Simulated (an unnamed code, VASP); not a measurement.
# Cross-check of SmS between VASP and the unnamed code, part 2 of 2

One calculation is typed for both programs; each brings its own data sets and cutoff. How far apart do they land? The cell is taken from a series of VASP runs on this material, whose earlier steps may have relaxed, scaled or displaced it; both programs get it as it stands.

VASP 6.6.1 and the unnamed code.

So far: Set-up; VASP: relaxation of cell and atoms, LDA.

In doubt: warnings of the run leave room for a lower electronic state, so energies may not be the lowest and differences between runs may mislead; a part-filled 4f shell, where there is one, can sit in one of many states, so energies may not be the lowest and differences between runs may mislead; derivatives with an open 4f shell can jump between states, which bears on forces and vibrations.

## Step 3: unnamed code: relaxation of cell and atoms, LDA

Level of this step: the unnamed code beside VASP: Kohn-Sham DFT, plane waves, LDA (unnamed code).

The unnamed code runs on its default PAW (the set named soft_2) files.

The same cell, functional (in two slightly different forms), mesh and smearing now go to the unnamed code, which takes its cutoff from its data sets.

Input file input.yaml:

```yaml
crystal:
  lattice:
    - [0.0, 2.80746566, 2.80746566]
    - [2.80746566, 0.0, 2.80746566]
    - [5.6372203502, 5.6372203502, -0.0222890303]
  atoms:
    - { symbol: Sm, position: [0.5, 0.5, 0.25], spin: 5.0 }
    - { symbol: Sm, position: [0.5, 0.5, 0.75], spin: -5.0 }
    - { symbol: S, position: [0.0, 0.0, 0.0] }
    - { symbol: S, position: [0.0, 0.0, 0.5] }
hamiltonian:
  xc: lda
  pseudopotentials: { kind: paw }
magnetization:
  spin_polarized: true
kpoints:
  mp_grid: { grid: [6, 6, 6] }
scf:
  occupations: { method: gaussian, width: 0.03 }
relax:
  f_tol: 0.01
  max_steps: 60
  cell: { stress_tol: 0.05 }
output:
  forces: true
  stress: true
  write_density: true
  write_potential: true
  elf: true
  volumetric_format: npy
```

Started as:

```sh
> dft run input.yaml --threads 4 --pin off --max-ram 9216MiB --backend cpu --events-out ev --progress --plain --runs-dir out
```

Numbers of over 12 decimals in the logs are rounded to 6 here.

Log:

```text
Warning: where an SCF of this run starts from atoms to list the orders of its open shells, Sm (site 0, from 0) starts with 5.22 μB on its 4f shell, in the place of the 5.00 μB that the deck gives it: an open f shell starts with all that it can hold by Hund's first rule. To start from spheres of the given moment, type scf.initial_density.shell_occupations: []
Warning: where an SCF of this run starts from atoms to list the orders of its open shells, Sm (site 1, from 0) starts with -5.22 μB on its 4f shell, in the place of the -5.00 μB that the deck gives it: an open f shell starts with all that it can hold by Hund's first rule. To start from spheres of the given moment, type scf.initial_density.shell_occupations: []
band count auto-derived: 36 (N_el = 44.0; filled up to band 22; 33 by the electrons, moments and atoms)
Engine: dft, aarch64-unknown-linux-gnu
Pseudopotentials: kind: paw
Pseudopotential: Sm, paw, valence charge 16, recommended cutoff 420 eV (normal), Sm.paw
Pseudopotential: S, paw, valence charge 6, recommended cutoff 420 eV (normal), S.paw
Functional definition: SPW92
  exchange = slater_x
  correlation = pw_c
Crystal: 4 atoms, lattice volume = 89.039 Å³
Basis set: ecut = 420 eV, 1767 PW (Γ)
Bands: 36, of which v1, the nominal top of the filled ones, is band 22 counted from 1 (21 counted from 0)
Symmetry: 12 space group operations
Space group: R-3m (ITA 166), of the structure as read, at distance tolerance 4.5e-5 Å
Magnetic group: BNS 166.102 (UNI 1332), of the structure as read, at distance tolerance 4.5e-5 Å
k-points: 32 of 216
Non-local potential: Sm, projectors of the file, l = 0: 3, l = 1: 2, l = 2: 2, l = 3: 3
Non-local potential: S, projectors of the file, l = 0: 2, l = 1: 2, l = 2: 2
PAW form: soft (Blöchl's): semilocal exchange-correlation on the pseudo side does not see the compensation charge
PAW frozen core: Sm, regenerated for the run's functional, and the local potential with it (the file was generated under x = pbe(κ = 0.804, μ = 0.219515), c = pbe(β = 0.066725))
PAW frozen core: S, regenerated for the run's functional, and the local potential with it (the file was generated under x = pbe(κ = 0.804, μ = 0.219515), c = pbe(β = 0.066725))
PAW one-centre angular grid: Sm, 590 points (default); XC on 64 Gauss nodes
PAW one-centre angular grid: S, 110 points (default); XC on 64 Gauss nodes
Initial density: superposition of atomic densities (chi_scale 0.1, normalization cell, long waves kept (reshape's long-wave potential 0.00 eV rms))
Starting moments: Σ|m| = 10 μB on 2 of 4 sites
Starting magnetic order: antiferromagnet; a translation exchanges its spin sublattices: spin-degenerate at every k-point
Initial wavefunctions: pseudopotential atomic-orbital guess
Functional: x = slater, c = lda
SCF iter   1: F=—  HF=-17843.893496 eV  |F-HF|=—  |Δ(HF+E_count)|=         —  Δρ=3.51e-2 (↑3.51e-2 ↓3.51e-2)  dr2=3.81e0  dr2_m=4.00e-1  M=0.000 μB ∫|m|=11.255 μB  β_m=0.30  ethr=3.10e-3  ⟨swp⟩=5.2  Hψ=4117  notcnv=0  defer=105
Mixer restart at iter 1: flushing history
preconditioner: auto → Kerker (q_TF=auto, 2.426 Å⁻¹)  [metal: Δε(μ)=0.005 eV  Ē_g=11.503 eV  σ=0.030 eV  W_gap=0.10  n_scr=22 (ndim 8)  ℏωp=24.9 eV  f_vac=0.000  D(μ)=34.08/eV (n_scr^D=844)]
spin=Collinear: Kerker preconditioning applied to the charge; magnetization (m = ρ↑ − ρ↓) channel mixes plain (no charge-response kernel on spin).
SCF iter   2: F=—  HF=-17844.201500 eV  |F-HF|=—  |Δ(HF+E_count)|=   3.08e-1  Δρ=2.06e-2 (↑2.06e-2 ↓2.06e-2)  dr2=1.54e0  dr2_m=1.26e-1  M=0.000 μB ∫|m|=11.241 μB  β_m=0.46  ethr=3.10e-3  ⟨swp⟩=3.8  Hψ=2574  notcnv=0  defer=157
SCF iter   3: F=—  HF=-17844.651605 eV  |F-HF|=—  |Δ(HF+E_count)|=   4.50e-1  Δρ=8.98e-3 (↑8.98e-3 ↓8.98e-3)  dr2=3.45e-1  dr2_m=1.95e-2  M=0.000 μB ∫|m|=11.337 μB  β_m=0.62  ethr=3.10e-3  ⟨swp⟩=3.4  Hψ=2490  notcnv=0  defer=173
SCF iter   4: F=—  HF=-17844.833259 eV  |F-HF|=—  |Δ(HF+E_count)|=   1.82e-1  Δρ=2.66e-3 (↑2.66e-3 ↓2.66e-3)  dr2=3.01e-2  dr2_m=5.57e-4  M=0.000 μB ∫|m|=11.477 μB  β_m=0.81  ethr=7.84e-4  ⟨swp⟩=3.6  Hψ=2744  notcnv=0  defer=201
SCF iter   5: F=—  HF=-17844.832160 eV  |F-HF|=—  |Δ(HF+E_count)|=   1.10e-3  Δρ=7.19e-4 (↑7.19e-4 ↓7.19e-4)  dr2=1.88e-3  dr2_m=3.98e-5  M=0.000 μB ∫|m|=11.495 μB  β_m=0.91  ethr=6.85e-5  ⟨swp⟩=3.1  Hψ=2533  notcnv=0  defer=202
SCF iter   6: F=—  HF=-17844.831917 eV  |F-HF|=—  |Δ(HF+E_count)|=   2.43e-4  Δρ=2.83e-4 (↑2.83e-4 ↓2.83e-4)  dr2=1.50e-4  dr2_m=2.25e-5  M=0.000 μB ∫|m|=11.494 μB  β_m=0.95  ethr=4.27e-6  ⟨swp⟩=3.0  Hψ=2008  notcnv=0  defer=202
SCF iter   7: F=—  HF=-17844.832188 eV  |F-HF|=—  |Δ(HF+E_count)|=   2.71e-4  Δρ=8.41e-5 (↑8.41e-5 ↓8.41e-5)  dr2=1.38e-5  dr2_m=2.71e-6  M=0.000 μB ∫|m|=11.490 μB  β_m=0.98  ethr=3.42e-7  ⟨swp⟩=2.0  Hψ=2062  notcnv=0  defer=202
SCF iter   8: F=—  HF=-17844.832212 eV  |F-HF|=—  |Δ(HF+E_count)|=   2.46e-5  Δρ=1.08e-5 (↑1.08e-5 ↓1.08e-5)  dr2=2.48e-7  dr2_m=2.97e-8  M=0.000 μB ∫|m|=11.488 μB  β_m=0.99  ethr=3.14e-8  ⟨swp⟩=2.0  Hψ=1876  notcnv=0  defer=202
SCF iter   9: F=—  HF=-17844.832212 eV  |F-HF|=—  |Δ(HF+E_count)|=   4.51e-8  Δρ=3.44e-6 (↑3.44e-6 ↓3.44e-6)  dr2=1.38e-8  dr2_m=4.05e-9  M=0.000 μB ∫|m|=11.488 μB  β_m=0.99  ethr=5.64e-10  ⟨swp⟩=2.0  Hψ=1869  notcnv=0  defer=202
SCF iter  10: F=-17844.832212 eV  HF=-17844.832212 eV  |F-HF|=3.30e-8  |Δ(HF+E_count)|=   6.30e-8  Δρ=4.92e-6 (↑4.92e-6 ↓4.92e-6)  dr2=3.52e-8  dr2_m=9.81e-9  M=0.000 μB ∫|m|=11.488 μB  ethr=3.13e-11  ⟨swp⟩=5.8  Hψ=6163  notcnv=0
SCF 1 converged in 10 iterations: F = -17844.832212 eV  dr2 = 3.52e-8
  greatest PAW one-centre occupation: 0.990 electrons in one spin orbital (limit 2), on the Sm atom at site 1 (counted from 0), in its partial waves of l = 0
relax step   1: F+E_penalty+E_count = -17844.83221240 eV  Δ(F+E_penalty+E_count) = +0.000e0 eV  max|allowed force component| = 1.010e-28 eV/Å  Δτ_max = 0.0000 Å  P = -0.036 GPa  Ω = 89.039 Å³  (10 SCF iters, dr2 threshold 1.00e-7 eV, accepted)
[...]
relax step   2: F+E_penalty+E_count = -17844.83228473 eV  Δ(F+E_penalty+E_count) = -7.232e-5 eV  max|allowed force component| = 8.400e-30 eV/Å  Δτ_max = 0.0000 Å  P = +0.038 GPa  Ω = 88.947 Å³  energy of the carried Pulay correction = +2.631e-5 eV  (7 SCF iters, dr2 threshold 1.77e-8 eV, accepted)
[...]
relax step   3: F+E_penalty+E_count = -17844.83228984 eV  Δ(F+E_penalty+E_count) = -5.117e-6 eV  max|allowed force component| = 3.787e-29 eV/Å  Δτ_max = 0.0000 Å  P = -0.004 GPa  Ω = 89.000 Å³  energy of the carried Pulay correction = +1.124e-5 eV  (7 SCF iters, dr2 threshold 9.58e-9 eV, accepted)
[...]
relax step   4: F+E_penalty+E_count = -17844.83227779 eV  Δ(F+E_penalty+E_count) = +1.206e-5 eV  max|allowed force component| = 1.578e-29 eV/Å  Δτ_max = 0.0000 Å  P = -0.004 GPa  Ω = 89.000 Å³  stress off target by 5.25e-3 GPa  SCF on the basis re-selected at this cell (its energy is not comparable with the rows above)  (4 SCF iters)
basis re-selected at this cell: Δ(F+E_penalty+E_count) = +1.206e-5 eV, ΔP = -0.000 GPa vs the last step (what re-selecting the basis moved, of the pressure what is left beyond the Pulay correction that the steps carried, after the strain that the cell walked since its last selection, with what the two solves' SCF thresholds leave and, on support functions, any second-order correction that the steps lacked; it is no m [...]
WARN: an SCF from ferromagnetic starting moments (-5.45, -5.45, 0.00, 0.00 Bohr magnetons, atom by atom) was not made, by what the run has read of turns of its moments that order reads lower: the deck asks for what bars it, or types moments that do (magnetization.spin_polarized, in the input reference, names some of the keys), or the run goes by scf.lower_state_search: light, the default, which as a rule tries one only behind a close that has lost an order of both signs, or on which an open d or half-filled 4f shell of a PAW file has lost a moment that was set nearer to Hund's than to what is left; [rest of the remark cut]
SCF converged after 4 iterations
Magnetization: 0.0000 μB (22.0000 up, 22.0000 down)
Absolute magnetization: 11.4893 μB (∫|ρ↑−ρ↓|, with the PAW one-centre terms)
Spin contamination: 5.6079 ħ² per cell (⟨S²⟩ above its minimum at these occupations)
Per-site moments (μB) at R_I (Å): [(5.486403, 1.160219), (-5.486403, 1.160219), (2.209099048509996e-16, 1.160219), (-2.334072723067283e-16, 1.160219)]
Free energy (F): -17844.832278 eV
Harris-Foulkes:  -17844.832278 eV  (|F-HF|=7.28e-12)
Internal energy: -17844.819640 eV  (E = F + TS)
E sigma→0 (E₀):  -17844.825959 eV
Entropy (-TS):   -0.012638 eV (-3.159 meV/atom)
Fermi energy:    12.137635 eV
--- Per-component energies (eV) ---
  E_band       = 58.061598
  E_kinetic    = 896.898577
  E_local      = -3112.566641  (includes V_loc(G=0)·N_el)
  E_nonlocal   = 864.432868
  E_hartree    = 1212.608502
  E_xc         = -549.089998
  E_vxc        = -568.796918  (∫ρ·V_xc dr)
  E_paw        = -13196.737546  (= ΣΔE_a)
  E_vpaw       = -447.123441  (= ΣTr[D̂ρ^β])
  E_aug_tail   = 0.000002  (compensation charges beyond the density's cutoff)
  E_ewald      = -3962.652010
  E_core_change = 2.286605  (= ΣΔE_core)
  E_smearing   = -0.012638  (= −TS)
  E_closure    = 0.000000  (closes the sum)
  Σ components = -17844.832278   (vs F -17844.832278, Δ=0.00e0)
--- Forces (eV/Å), atoms counted from 1 ---
  atom   1  Sm     0.00000000    -0.00000000     0.00000000
  atom   2  Sm     0.00000000     0.00000000     0.00000000
  atom   3  S      0.00000000     0.00000000    -0.00000000
  atom   4  S     -0.00000000    -0.00000000     0.00000000
  max |Σ_I F_I| component: 7.57e-29 eV/Å
--- Stress (GPa, compression-positive) ---
       -0.004337      -0.000454       0.000454
       -0.000454      -0.004337       0.000454
        0.000454       0.000454      -0.004337
  P = ⅓ Tr σ = -0.0043 GPa (-0.043 kbar)
--- Band table (eV; the first three rows and the last of 64) ---
  k-point 0 ↑: bands = [... 18 lower, 11.9620, 12.0612, 12.2416, 12.3661, 12.3661, 13.2735, 13.3560, 13.3560, ... 10 higher]
  k-point 1 ↑: bands = [... 18 lower, 11.9470, 12.0612, 12.1872, 12.3095, 12.3095, 13.3259, 13.4939, 13.4939, ... 10 higher]
  k-point 2 ↑: bands = [... 18 lower, 11.9294, 12.0612, 12.1412, 12.2334, 12.2334, 13.3672, 13.8346, 13.8346, ... 10 higher]
  k-point 31 ↓: bands = [... 18 lower, 11.9729, 11.9800, 11.9960, 11.9966, 12.1314, 13.9964, 13.9977, 14.8612, ... 10 higher]
--- Relaxed structure (3 steps of the walk, 3 accepted, 1 SCFs on fresh bases) ---
  F+E_penalty+E_count = -17844.83227779 eV   max|allowed force component| = 1.578e-29 eV/Å   (the final SCF, on the basis selected at the relaxed cell)
  cell:  # Å, volume = 88.9997 Å³
    - [1.241472072713301e-11, 2.804899, 2.804899]
    - [2.804899, 1.2414720293452142e-11, 2.804899]
    - [5.640729, 5.640729, -0.030931]
  atoms:
    - { symbol: Sm, position: [0.500000, 0.500000, 0.25] }
    - { symbol: Sm, position: [0.500000, 0.500000, 0.75] }
    - { symbol: S, position: [0, 0, 0] }
    - { symbol: S, position: [0, 0, 0.5] }
```

Wall time 14 s (4 threads of Arm Neoverse V1, shared host); peak memory 0.53 GiB.

## Step 4: Side by side

Known differences besides the potentials themselves: the two LDA forms differ slightly; both relaxations stop at a tolerance, which leaves soft axes loose, and VASP keeps its plane-wave basis; the cutoff is 420 eV in the unnamed code and 450 eV in VASP; the unnamed code makes its cores anew for this functional, VASP keeps those of its PBE data sets; VASP's log shows a relativistic correction to its local exchange, the unnamed code's none; the unnamed code adds a Pulay correction to the stress that steers its cell, VASP none; site moments are counted in spheres of each program's own size. Total energies have different zeros and are not compared.

Both answers:

| quantity | unnamed code | VASP | difference |
| --- | --- | --- | --- |
| volume (Å³) | 89.00 | 88.72 | +0.31 % |
| edge a after relaxation, in the typed setting (Å) | 3.967 | 3.965 | +0.04 % |
| edge c after relaxation, in the typed setting (Å) | 7.977 | 7.964 | +0.17 % |
| moment on Sm1 (μB) | 5.49 | 5.41 | +0.08 |
| moment on Sm2 (μB) | -5.49 | -5.41 | -0.08 |

The walks stopped with 0.00 GPa left in the unnamed code and 0.01 GPa in VASP; each walk ends within a tolerance, so the volume difference is uncertain by about these residues over the bulk modulus, most in soft cells.

## Step 5: Results

| Property | Result |
| --- | --- |
| difference in volume (relaxation of cell and atoms, LDA) | 0.31 % |

The difference in volume is 0.31 % (relaxation of cell and atoms, LDA), within the 1.2 % picked in this series as the mark of a large difference, as far as the stopping tolerances let one tell. Such differences can come from data sets, numerical settings and the points named under the comparisons, not from the functional's error against experiment.

[Lines on the potential files, build, host, timing and source positions are cut from VASP's logs without a mark.]

[Logs are printed without paths, hosts, clocks, repeated set-up lines and the standing remarks that a program may print on its own settings, such as how far it seeks lower states.]

[Hosts, paths, dates, database ids (printed as entryN), source tags and the programs' standing remarks are cut or masked in the printed files.]
